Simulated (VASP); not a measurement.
# NaCl (Fm-3m) in VASP: single point with PBE0

Aim: the single point of NaCl with PBE0.

Program: VASP 6.6.1. These are calculated values, not measurements. Logs are shortened: lines on timing, memory, paths and dates and some standing lists are left out, and cuts for length are marked.

## (1) The cell of the first run

Symmetry: Fm-3m, No. 225, cubic system. The conventional cell has a = 5.620 Å, b = 5.620 Å, c = 5.620 Å, α = 90.00°, β = 90.00°, γ = 90.00°. Within 3.7 Å of Na (site symmetry m-3m) lie 6 Cl at 2.81 Å. Cl (site symmetry m-3m) has 6 Na at 2.81 Å within 3.7 Å.

## (2) Single point, PBE0

POSCAR reads:

```
NaCl
1.0
    0.0000000000      2.8100000000      2.8100000000
    2.8100000000      0.0000000000      2.8100000000
    2.8100000000      2.8100000000      0.0000000000
Na Cl
1 1
Direct
    0.0000000000      0.0000000000      0.0000000000
    0.5000000000      0.5000000000      0.5000000000
```

INCAR.step1 reads:

```
SYSTEM = NaCl
PREC = Accurate ; ENCUT = 520
EDIFF = 1E-5 ; ISMEAR = 0
SIGMA = 0.02 ; LREAL = .False.
LASPH = .True. ; NELM = 100
ALGO = Normal ; ISIF = 2
LWAVE = .True. ; NBANDS = 14
GGA = PE ; LUSENCCL = .False.
```

INCAR.step2 reads:

```
SYSTEM = NaCl
PREC = Accurate ; ENCUT = 520
EDIFF = 1E-7 ; ISMEAR = 0
SIGMA = 0.02 ; LREAL = .False.
LASPH = .True. ; NELM = 100
ALGO = Normal ; ISIF = 2
LWAVE = .False. ; LCHARG = .True.
GGA = PE ; LHFCALC = .True.
AEXX = 0.25 ; PRECFOCK = Normal
LELF = .True. ; LVHAR = .True.
NBANDS = 14 ; ISTART = 1
LUSENCCL = .False.
```

KPOINTS reads:

```
regular mesh
0
Gamma
  6 6 6
  0 0 0
```

Potentials or basis: VASP PAW PBE potentials, release 64 (Na_pv, Cl).

On the command line:

```console
$ cat potpaw_PBE.64/Na_pv/POTCAR potpaw_PBE.64/Cl/POTCAR > POTCAR
$ cp INCAR.step1 INCAR
$ mpirun -np 1 vasp_std > vasp.out
$ cp INCAR.step2 INCAR
$ mpirun -np 1 vasp_std > vasp.out
```

OUTCAR:

```text
SYSTEM = NaCl
   PREC = Accurate
   ENCUT = 520
   EDIFF = 1E-7
   ISMEAR = 0
   LREAL = .False.
   LASPH = .True.
   NELM = 100
   ISIF = 2
   GGA = PE
   LHFCALC = .True.
   AEXX = 0.25
   PRECFOCK = Normal
   ISTART = 1

 ion  position               nearest neighbor table
   1  0.000  0.000  0.000-
   2  0.500  0.500  0.500-

  LATTYP: Found a face centered cubic cell.
 ALAT       =     5.6200000000

  Lattice vectors:

 A1 = (   0.0000000000,   2.8100000000,   2.8100000000)
 A2 = (   2.8100000000,   0.0000000000,   2.8100000000)
 A3 = (   2.8100000000,   2.8100000000,   0.0000000000)

Analysis of symmetry for initial positions (statically):
=====================================================================
 Subroutine PRICEL returns:
 Original cell was already a primitive cell.

 Routine SETGRP: Setting up the symmetry group for a
 face centered cubic supercell.

 Subroutine GETGRP returns: Found 48 space group operations
 (whereof 48 operations were pure point group operations)
 out of a pool of 48 trial point group operations.

The static configuration has the point symmetry O_h .

Analysis of symmetry for dynamics (positions and initial velocities):
=====================================================================
 Subroutine PRICEL returns:
 Original cell was already a primitive cell.

 Routine SETGRP: Setting up the symmetry group for a
 face centered cubic supercell.

 Subroutine GETGRP returns: Found 48 space group operations
 (whereof 48 operations were pure point group operations)
 out of a pool of 48 trial point group operations.

The dynamic configuration has the point symmetry O_h .

 Subroutine INISYM returns: Found 48 space group operations
 (whereof 48 operations are pure point group operations),
 and found     1 'primitive' translations

----------------------------------------------------------------------------------------

                                     Primitive cell

  volume of cell :      44.3761

  direct lattice vectors                    reciprocal lattice vectors
     0.000000000  2.810000000  2.810000000    -0.177935943  0.177935943  0.177935943
     2.810000000  0.000000000  2.810000000     0.177935943 -0.177935943  0.177935943
     2.810000000  2.810000000  0.000000000     0.177935943  0.177935943 -0.177935943

  length of vectors
     3.973940110  3.973940110  3.973940110     0.308194094  0.308194094  0.308194094

  position of ions in fractional coordinates (direct lattice)
     0.000000000  0.000000000  0.000000000
     0.500000000  0.500000000  0.500000000

  ion indices of the primitive-cell ions
   primitive index   ion index
                 1           1
                 2           2

----------------------------------------------------------------------------------------

 KPOINTS: regular mesh

Automatic generation of k-mesh.
 Grid dimensions read from file:
 generate k-points for:    6    6    6

 Generating k-lattice:

  Cartesian coordinates                     Fractional coordinates (reciprocal lattice)
    -0.029655991  0.029655991  0.029655991     0.166666667  0.000000000  0.000000000
     0.029655991 -0.029655991  0.029655991     0.000000000  0.166666667  0.000000000
     0.029655991  0.029655991 -0.029655991     0.000000000  0.000000000  0.166666667

  Length of vectors
     0.051365682  0.051365682  0.051365682

  Shift w.r.t. Gamma in fractional coordinates (k-lattice)
     0.000000000  0.000000000  0.000000000

 Subroutine IBZKPT returns following result:
 ===========================================

 Found     16 irreducible k-points:

 Following reciprocal coordinates:
            Coordinates               Weight
  0.000000  0.000000  0.000000      1.000000
  0.166667  0.000000  0.000000      8.000000
  0.333333  0.000000  0.000000      8.000000
  0.500000  0.000000  0.000000      4.000000
  0.166667  0.166667  0.000000      6.000000
  0.333333  0.166667  0.000000     24.000000
[... 8 lines left out ...]
 -0.333333  0.333333  0.166667     24.000000
 -0.333333  0.500000  0.166667     12.000000
   k-points           NKPTS =     16   k-points in BZ     NKDIM =    216   number of bands    NBANDS=     14
   number of dos      NEDOS =    301   number of ions     NIONS =      2
   total plane-waves  NPLWV =  27000
   dimension x,y,z NGX =    30 NGY =   30 NGZ =   30
   dimension x,y,z NGXF=    60 NGYF=   60 NGZF=   60
   ions per type =               1   1
   NGX,Y,Z   is equivalent  to a cutoff of  12.55, 12.55, 12.55 a.u.
   NGXF,Y,Z  is equivalent  to a cutoff of  25.10, 25.10, 25.10 a.u.
 SYSTEM =  NaCl
   PREC   = accura    normal or accurate (medium, high low for compatibility)
   ISTART =      1    job   : 0-new  1-cont  2-samecut
   ICHARG =      0    charge: 1-file 2-atom 10-const
   ISPIN  =      1    spin polarized calculation?
   LNONCOLLINEAR =      F non collinear calculations
   LSORBIT =      F    spin-orbit coupling
   LASPH  =      T    aspherical Exc in radial PAW
   ENCUT  =  520.0 eV  38.22 Ry    6.18 a.u.   7.39  7.39  7.39*2*pi/ulx,y,z
   NELM   =    100;   NELMIN=  2; NELMDL=  0     # of ELM steps
   EDIFF  = 0.1E-06   stopping-criterion for ELM
   LREAL  =      F    real-space projection
   EDIFFG = 0.1E-05   stopping-criterion for IOM
   NSW    =      0    number of steps for IOM
   IBRION =     -1    ionic relax: 0-MD 1-quasi-New 2-CG
   NFREE  =      0    steps in history (QN), initial steepest desc. (CG)
   ISIF   =      2    stress and relaxation
   ISYM   =      3    0-nonsym 1-usesym 2-fastsym
   POTIM  = 0.5000    time-step for ionic-motion
   TEBEG  =    0.0;   TEEND  =   0.0 temperature during run
   PSTRESS=    0.0 pullay stress
   NELECT =      14.0000    total number of electrons
   NUPDOWN=      -1.0000    fix difference up-down
   EMIN   =  10.00;   EMAX   =-10.00  energy-range for DOS
   EFERMI =   0.00;   METHOD = LEGACY
   ISMEAR =     0;   SIGMA  =   0.02  broadening in eV -4-tet -1-fermi 0-gaus
   EFERMI_NEDOS =   21; number of points for ismear=-14 and -15
   IALGO  =     38    algorithm
   IMIX   =      1    mixing-type and parameters
     AMIX     =   0.40;   BMIX     =  1.00
     AMIX_MAG =   1.60;   BMIX_MAG =  1.00
  volume/ion in A,a.u.               =      22.19       149.73
  Fermi-wavevector in a.u.,A,eV,Ry     =   1.114469  2.106040 16.898985  1.242040
  Thomas-Fermi vector in A             =   2.251064
   LORBIT       =      0    0 simple, 1 ext, 2 COOP (PROOUT), +10 PAW based schemes
   GGA     = PE    functional components
   LHFCALC =     T    Hartree Fock is set to
   PRECFOCK=normal    Normal, Fast or Accurate (Low or Medium for compatibility)
   ENCUT4O =  -1.0   cutoff for four orbital integrals eV
   NKREDX  =     1    reduce k-point grid by
   NKREDY  =     1    reduce k-point grid by
   NKREDZ  =     1    reduce k-point grid by
   AEXX    =    0.2500 exact exchange contribution
   HFSCREEN=    0.0000 screening length (either q_TF or 0.3 A-1)
   HFSCREENC=   0.0000 screening length for correlation (either q_TF or 0.3 A-1)
   ENCUTFOCK=  -1.0 apply spherical cutoff to Coloumb kernel
   IVDW    =     0    specifies the selected vdW correction
   LEPSILON=     F    determine dielectric tensor
   LRPA    =     F    only Hartree local field effects (RPA)
 non-spin polarized calculation
 Gauss-broadening in eV      SIGMA  =   0.02
  energy-cutoff  :      520.00
  volume of cell :       44.38
 maximum number of plane-waves:      1243
 NGX is ok and might be reduce to    30
  NGX = 24; NGY = 24; NGZ = 24

 number of electron      14.0000000 magnetization

 Free energy of the ion-electron system (eV)
  ---------------------------------------------------
  ext. energy  EPLUGINS =         0.00000000
  ---------------------------------------------------
  free energy    TOTEN  =        -8.40038773 eV

  energy without entropy =       -8.40038773  energy(sigma->0) =       -8.40038773

 E-fermi :  -1.8630     XC(G=0):  -6.4587

 val. band max:       -2.0647944277   @ k =   0.0000   0.0000   0.0000
 cond. band min:       5.1828833786   @ k =   0.0000   0.0000   0.0000
 fundamental gap:      7.2476778063
 Fermi energy:        -1.8629641744

 k-point     1 :       0.0000    0.0000    0.0000
  band No.  band energies     occupation
      1     -24.9432      2.00000
      2     -24.9432      2.00000
      3     -24.9432      2.00000
      4     -15.9753      2.00000
      5      -2.0648      2.00000
      6      -2.0648      2.00000
      7      -2.0648      2.00000
      8       5.1829      0.00000
      9      11.3320      0.00000
     10      11.3320      0.00000
     11      11.3320      0.00000
     12      13.6910      0.00000
     13      13.6910      0.00000
     14      14.9729      0.00000

 k-point     2 :       0.1667    0.0000    0.0000
  band No.  band energies     occupation
      1     -24.9505      2.00000
      2     -24.9436      2.00000
      3     -24.9436      2.00000
      4     -15.8854      2.00000
      5      -2.7040      2.00000
      6      -2.1419      2.00000
      7      -2.1419      2.00000
      8       6.0251      0.00000
      9      10.4859      0.00000
     10      11.6388      0.00000
     11      11.6388      0.00000
     12      13.3419      0.00000
     13      13.3419      0.00000
     14      16.2675      0.00000

 k-point     3 :       0.3333    0.0000    0.0000
  band No.  band energies     occupation
      1     -24.9650      2.00000
      2     -24.9444      2.00000
      3     -24.9444      2.00000
      4     -15.6974      2.00000
      5      -3.7303      2.00000
      6      -2.2893      2.00000
      7      -2.2893      2.00000
      8       7.1433      0.00000
      9      10.3448      0.00000
     10      11.4706      0.00000
     11      11.4706      0.00000
     12      14.4634      0.00000
     13      14.4634      0.00000
     14      15.6218      0.00000

 k-point     4 :       0.5000    0.0000    0.0000
  band No.  band energies     occupation
      1     -24.9722      2.00000
      2     -24.9449      2.00000
      3     -24.9448      2.00000
      4     -15.5990      2.00000
      5      -4.1711      2.00000
      6      -2.3599      2.00000
      7      -2.3599      2.00000
      8       7.3174      0.00000
      9      11.0355      0.00000
     10      11.2312      0.00000
     11      11.2312      0.00000
     12      15.3270      0.00000
     13      16.7651      0.00000
     14      16.7651      0.00000

 k-point     5 :       0.1667    0.1667    0.0000
  band No.  band energies     occupation
      1     -24.9496      2.00000
      2     -24.9451      2.00000
      3     -24.9451      2.00000
      4     -15.8592      2.00000
      5      -2.7218      2.00000
      6      -2.2469      2.00000
      7      -2.2469      2.00000
      8       6.3109      0.00000
      9       9.9884      0.00000
     10      12.0181      0.00000
     11      12.0181      0.00000
[... 140 lines left out ...]
 k-point    14 :       0.5000    0.3333    0.1667
  band No.  band energies     occupation
      1     -24.9623      2.00000
      2     -24.9518      2.00000
      3     -24.9473      2.00000
      4     -15.5998      2.00000
      5      -3.6590      2.00000
      6      -2.8869      2.00000
      7      -2.5337      2.00000
      8       8.5955      0.00000
      9       9.2840      0.00000
     10      10.0549      0.00000
     11      12.6860      0.00000
     12      13.9921      0.00000
     13      16.5612      0.00000
     14      17.2062      0.00000

 k-point    15 :      -0.3333    0.3333    0.1667
  band No.  band energies     occupation
      1     -24.9629      2.00000
      2     -24.9540      2.00000
      3     -24.9490      2.00000
      4     -15.5427      2.00000
      5      -3.6778      2.00000
      6      -3.1491      2.00000
      7      -2.6522      2.00000
      8       9.0469      0.00000
      9       9.4245      0.00000
     10      10.1741      0.00000
     11      12.2146      0.00000
     12      14.6434      0.00000
     13      16.1524      0.00000
     14      17.2884      0.00000

 k-point    16 :      -0.3333    0.5000    0.1667
  band No.  band energies     occupation
      1     -24.9600      2.00000
      2     -24.9541      2.00000
      3     -24.9526      2.00000
      4     -15.5281      2.00000
      5      -3.6514      2.00000
      6      -3.0722      2.00000
      7      -2.8489      2.00000
      8       8.6198      0.00000
      9       8.9706      0.00000
     10      10.7530      0.00000
     11      12.4451      0.00000
     12      15.7007      0.00000
     13      16.8492      0.00000
     14      16.8802      0.00000

------------------------ aborting loop because EDIFF is reached ----------------------------------------

  FORCE on cell =-STRESS in cart. coord.  units (eV):
  Direction    XX          YY          ZZ          XY          YZ          ZX
  --------------------------------------------------------------------------------------
  -------------------------------------------------------------------------------------
  Total        0.1126988      0.1126988      0.1126988      0.0000000     -0.0000000      0.0000000
  in kB        4.0689378      4.0689378      4.0689378      0.0000000     -0.0000000      0.0000000
  external PRESSURE =       4.0689378 kB  Pullay stress =       0.0000000 kB

 VOLUME and BASIS-vectors are now :
 -----------------------------------------------------------------------------
  energy-cutoff  :      520.00
  volume of cell :       44.38
      direct lattice vectors                 reciprocal lattice vectors
     0.000000000  2.810000000  2.810000000    -0.177935943  0.177935943  0.177935943
     2.810000000  0.000000000  2.810000000     0.177935943 -0.177935943  0.177935943
     2.810000000  2.810000000  0.000000000     0.177935943  0.177935943 -0.177935943

 POSITION                                       TOTAL-FORCE (eV/Angst)
 -----------------------------------------------------------------------------------
      0.00000      0.00000      0.00000         0.000000      0.000000      0.000000
      2.81000      2.81000      2.81000         0.000000      0.000000     -0.000000
 -----------------------------------------------------------------------------------
    total drift:                                0.000000      0.000000      0.000000

  FREE ENERGIE OF THE ION-ELECTRON SYSTEM (eV)
  ---------------------------------------------------
  free  energy   TOTEN  =        -8.4003877301 eV

  energy  without entropy=       -8.4003877301  energy(sigma->0) =       -8.40038773
```

Wall time 4 min (1 × NVIDIA H100 80GB with 1 thread of AMD EPYC 7R13 (Zen 3), shared host); peak memory 1.2 GiB.

What came out:

```
Free energy            : -8.4004 eV
Pressure               : 0.4 GPa
Band gap on the k mesh : 7.25 eV
```

Caveat: the PAW data sets were made with another functional, which shifts forces and pressure a little.
